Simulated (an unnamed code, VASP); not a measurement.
**Cross-check of BaS between VASP and the unnamed code**

Aim: how closely do two programs agree when they are given the same cell, functional and k mesh?

Method: plane waves, with VASP 6.6.1 beside it; band structure at HSE06, in the unnamed code.

## 1. Starting point

Symmetry: Fm-3m, No. 225, cubic system. Conventional cell: a = 6.388 Å, b = 6.388 Å, c = 6.388 Å, α = 90.00°, β = 90.00°, γ = 90.00°. Ba has 6 S at 3.19 Å nearest. Nearest to S lie 6 Ba at 3.19 Å. Farther neighbours and most contacts between anions are not listed.

Structure file:

```cif
data_structure
_symmetry_space_group_name_H-M 'P 1'
_symmetry_Int_Tables_number 1
_cell_length_a 4.5166
_cell_length_b 4.5166
_cell_length_c 4.5166
_cell_angle_alpha 60.000
_cell_angle_beta 60.000
_cell_angle_gamma 60.000
_cell_volume 65.15
loop_
_atom_site_label
_atom_site_type_symbol
_atom_site_fract_x
_atom_site_fract_y
_atom_site_fract_z
_atom_site_occupancy
Ba1 Ba 0.00000 0.00000 0.00000 1
S2 S 0.50000 0.50000 0.50000 1
```

## 2. VASP: band structure, HSE06

Levels along a path test the potential and the projectors away from the mesh points.

Lines of VASP's logs that name or quote its potential files are left out.

Input file INCAR:

```
SYSTEM = BaS
PREC = Accurate
ENCUT = 350
EDIFF = 1E-06
NELM = 100
ISMEAR = 0
SIGMA = 0.03
LREAL = .FALSE.
ALGO = Normal
LHFCALC = .TRUE.
AEXX = 0.25
GGA = PE
HFSCREEN = 0.2
LASPH = .TRUE.
NBANDS = 14
PRECFOCK = Fast
LORBIT = 11
LWAVE = .FALSE.
LCHARG = .FALSE.
KPAR = 4
```

Input file POSCAR:

```
BaS
1.0
    0.0000000000      3.1937500000      3.1937500000
    3.1937500000      0.0000000000      3.1937500000
    3.1937500000      3.1937500000      0.0000000000
Ba S
1 1
Direct
    0.0000000000      0.0000000000      0.0000000000
    0.5000000000      0.5000000000      0.5000000000
```

Input file KPOINTS:

```
Automatic mesh
0
Gamma
4 4 4
0 0 0
```

Input file KPOINTS_OPT:

```
Line mode
10
Line-mode
Reciprocal
  0.00000000   0.00000000   0.00000000 GAMMA
  0.50000000   0.00000000   0.50000000 X

  0.50000000   0.00000000   0.50000000 X
  0.50000000   0.25000000   0.75000000 W

  0.50000000   0.25000000   0.75000000 W
  0.37500000   0.37500000   0.75000000 K

  0.37500000   0.37500000   0.75000000 K
  0.00000000   0.00000000   0.00000000 GAMMA

  0.00000000   0.00000000   0.00000000 GAMMA
  0.50000000   0.50000000   0.50000000 L

  0.50000000   0.50000000   0.50000000 L
  0.62500000   0.25000000   0.62500000 U

  0.62500000   0.25000000   0.62500000 U
  0.50000000   0.25000000   0.75000000 W

  0.50000000   0.25000000   0.75000000 W
  0.50000000   0.50000000   0.50000000 L

  0.50000000   0.50000000   0.50000000 L
  0.37500000   0.37500000   0.75000000 K

  0.62500000   0.25000000   0.62500000 U
  0.50000000   0.00000000   0.50000000 X
```

The projector-augmented-wave data sets are Ba_sv and S (PBE family, release 64).

Command:

```console
$ mpirun -np 4 vasp_std
```

Numbers of over 12 decimals in the logs are rounded to 6 here.

Log:

```text
[banner, memory and clock lines left out]
running    4 mpi-ranks, on    1 nodes
 distrk:  each k-point on    1 cores,    4 groups
 distr:  one band on    1 cores,    1 groups

 POSCAR found type information on POSCAR BaS
 POSCAR found :  2 types and       2 ions
 LDA part: xc-table for (Slater+PW92), standard interpolation
 found WAVECAR, reading the header
 POSCAR, INCAR and KPOINTS ok, starting setup
 FFT: planning ... GRIDC
 FFT: planning ... GRID_SOFT
 FFT: planning ... GRID
 reading WAVECAR
 the WAVECAR file was read successfully
 initial charge from wavefunction
 entering main loop
       N       E                     dE             d eps       ncg     rms          rms(c)
DAV:   1    -0.115638069781E+02   -0.11564E+02   -0.47634E-01   236   0.570E+00    0.237E+00
DAV:   2    -0.115643630242E+02   -0.55605E-03   -0.20625E-02   266   0.102E+00    0.165E+00
DAV:   3    -0.115610457813E+02    0.33172E-02   -0.56251E-03   254   0.460E-01    0.107E+00
DAV:   4    -0.115609307372E+02    0.11504E-03   -0.14365E-03   266   0.212E-01    0.740E-01
DAV:   5    -0.115608191605E+02    0.11158E-03   -0.11069E-04   320   0.676E-02    0.427E-01
DAV:   6    -0.115607648280E+02    0.54332E-04   -0.37536E-05   242   0.439E-02    0.222E-01
DAV:   7    -0.115607528597E+02    0.11968E-04   -0.14847E-05   254   0.281E-02    0.111E-01
DAV:   8    -0.115607501240E+02    0.27357E-05   -0.39885E-06   254   0.164E-02    0.555E-02
DAV:   9    -0.115607499981E+02    0.12591E-06   -0.17438E-06   230   0.109E-02
   1 F= -.11560750E+02 E0= -.11560750E+02  d E =-.123005E-10
 Start KPOINTS_OPT (optional k-point list driver)
k-point batch [1-8\100]
       N       E                     dE             ncg
DAV:   1    -0.387492087550E+03   -0.16309E+04      224
DAV:   2    -0.105038336236E+04   -0.66289E+03      278
DAV:   3    -0.111342555920E+04   -0.63042E+02      276
DAV:   4    -0.111465895989E+04   -0.12334E+01      312
DAV:   5    -0.111467566558E+04   -0.16706E-01      296
DAV:   6    -0.111467582120E+04   -0.15562E-03      310
DAV:   7    -0.111467582279E+04   -0.15918E-05      230
DAV:   8    -0.111467582286E+04   -0.63562E-07      178
[...]
k-point batch [97-100\100]
       N       E                     dE             ncg
DAV:   1     0.145595732341E+04   -0.20390E+04      112
DAV:   2     0.116069140338E+04   -0.29527E+03      150
DAV:   3     0.113144854316E+04   -0.29243E+02      142
DAV:   4     0.113076021218E+04   -0.68833E+00      160
DAV:   5     0.113074310147E+04   -0.17111E-01      160
DAV:   6     0.113074259800E+04   -0.50347E-03      154
DAV:   7     0.113074258177E+04   -0.16229E-04      142
DAV:   8     0.113074258120E+04   -0.57246E-06      120
```

OUTCAR, selected parts (step 2):

```text
ion  position               nearest neighbor table
   1  0.000  0.000  0.000-   2 3.19   2 3.19   2 3.19   2 3.19   2 3.19   2 3.19
   2  0.500  0.500  0.500-   1 3.19   1 3.19   1 3.19   1 3.19   1 3.19   1 3.19

  LATTYP: Found a face centered cubic cell.
 ALAT       =     6.3875000000

 Subroutine GETGRP returns: Found 48 space group operations
 (whereof 48 operations were pure point group operations)

The static configuration has the point symmetry O_h .

 Found      8 irreducible k-points:

   k-points           NKPTS =      8   k-points in BZ     NKDIM =     64   number of bands    NBANDS=     14

   dimension x,y,z NGX =    28 NGY =   28 NGZ =   28
   dimension x,y,z NGXF=    56 NGYF=   56 NGZF=   56

   ENCUT  =  350.0 eV  25.72 Ry    5.07 a.u.   6.89  6.89  6.89*2*pi/ulx,y,z

   NELECT =      16.0000    total number of electrons

 k-points in reciprocal lattice and weights: Automatic mesh
   0.00000000  0.00000000  0.00000000       0.016
   0.25000000  0.00000000  0.00000000       0.125
   0.50000000  0.00000000  0.00000000       0.062
   0.25000000  0.25000000  0.00000000       0.094
   0.50000000  0.25000000  0.00000000       0.375
  -0.25000000  0.25000000  0.00000000       0.188
   0.50000000  0.50000000  0.00000000       0.047
  -0.25000000  0.50000000  0.25000000       0.094

  exchange ACFDT corr.  =         0.00000000  see jH, gK, PRB 81, 115126

 average (electrostatic) potential at core
       1 -33.2398       2 -84.0051

 E-fermi :   0.9119

 k-point     1 :       0.0000    0.0000    0.0000
  band No.  band energies     occupation
    ...
      4     -11.0289      2.00000
      5     -10.6548      2.00000
      6       0.7847      2.00000
      7       0.7847      2.00000
      8       0.7847      2.00000
      9       5.3868      0.00000
     10       5.7221      0.00000
     11       5.7221      0.00000
     12       5.7221      0.00000
     13       6.6727      0.00000
    ...

 k-point     2 :       0.2500    0.0000    0.0000
  band No.  band energies     occupation
    ...
      4     -11.0453      2.00000
      5      -9.6341      2.00000
      6      -0.4196      2.00000
      7       0.1290      2.00000
      8       0.1290      2.00000
      9       5.9252      0.00000
     10       6.6656      0.00000
     11       6.6656      0.00000
     12       7.2469      0.00000
     13       8.3605      0.00000
    ...

 k-point     3 :       0.5000    0.0000    0.0000
  band No.  band energies     occupation
    ...
      4     -11.0613      2.00000
      5      -9.1068      2.00000
      6      -1.2890      2.00000
      7      -0.3718      2.00000
      8      -0.3718      2.00000
      9       7.4565      0.00000
     10       7.5129      0.00000
     11       8.3622      0.00000
     12       8.3622      0.00000
     13      10.9244      0.00000
    ...

  energy-cutoff  :      350.00
  volume of cell :       65.15
      direct lattice vectors                 reciprocal lattice vectors
     0.000000000  3.193750000  3.193750000    -0.156555773  0.156555773  0.156555773
     3.193750000  0.000000000  3.193750000     0.156555773 -0.156555773  0.156555773
     3.193750000  3.193750000  0.000000000     0.156555773  0.156555773 -0.156555773

 POSITION                                       TOTAL-FORCE (eV/Angst)
 -----------------------------------------------------------------------------------
      0.00000      0.00000      0.00000         0.000000      0.000000      0.000000
      3.19375      3.19375      3.19375        -0.000000     -0.000000     -0.000000
 -----------------------------------------------------------------------------------
    total drift:                               -0.000000      0.000000     -0.000001

  FREE ENERGIE OF THE ION-ELECTRON SYSTEM (eV)
  ---------------------------------------------------
  free  energy   TOTEN  =       -11.5607499981 eV

  energy  without entropy=      -11.5607499981  energy(sigma->0) =      -11.56075000

 total charge
# of ion       s       p       d       tot
------------------------------------------
    1        2.007   5.626   0.248   7.881
    2        1.313   2.450   0.000   3.763
--------------------------------------------------
tot          3.321   8.076   0.248  11.644

[... 3 further parts left out ...]
```

Harder data sets than Ba_sv exist (the GW ones), and pressures, volumes and forces can shift noticeably with them.

(Part 1 of 2 ends here.)

[Lines on the potential files, build, host, timing and source positions are cut from VASP's logs without a mark.]

[Logs are printed without paths, hosts, clocks, repeated set-up lines and the standing remarks that a program may print on its own settings, such as how far it seeks lower states.]

[Hosts, paths, dates, database ids (printed as entryN), source tags and the programs' standing remarks are cut or masked in the printed files.]
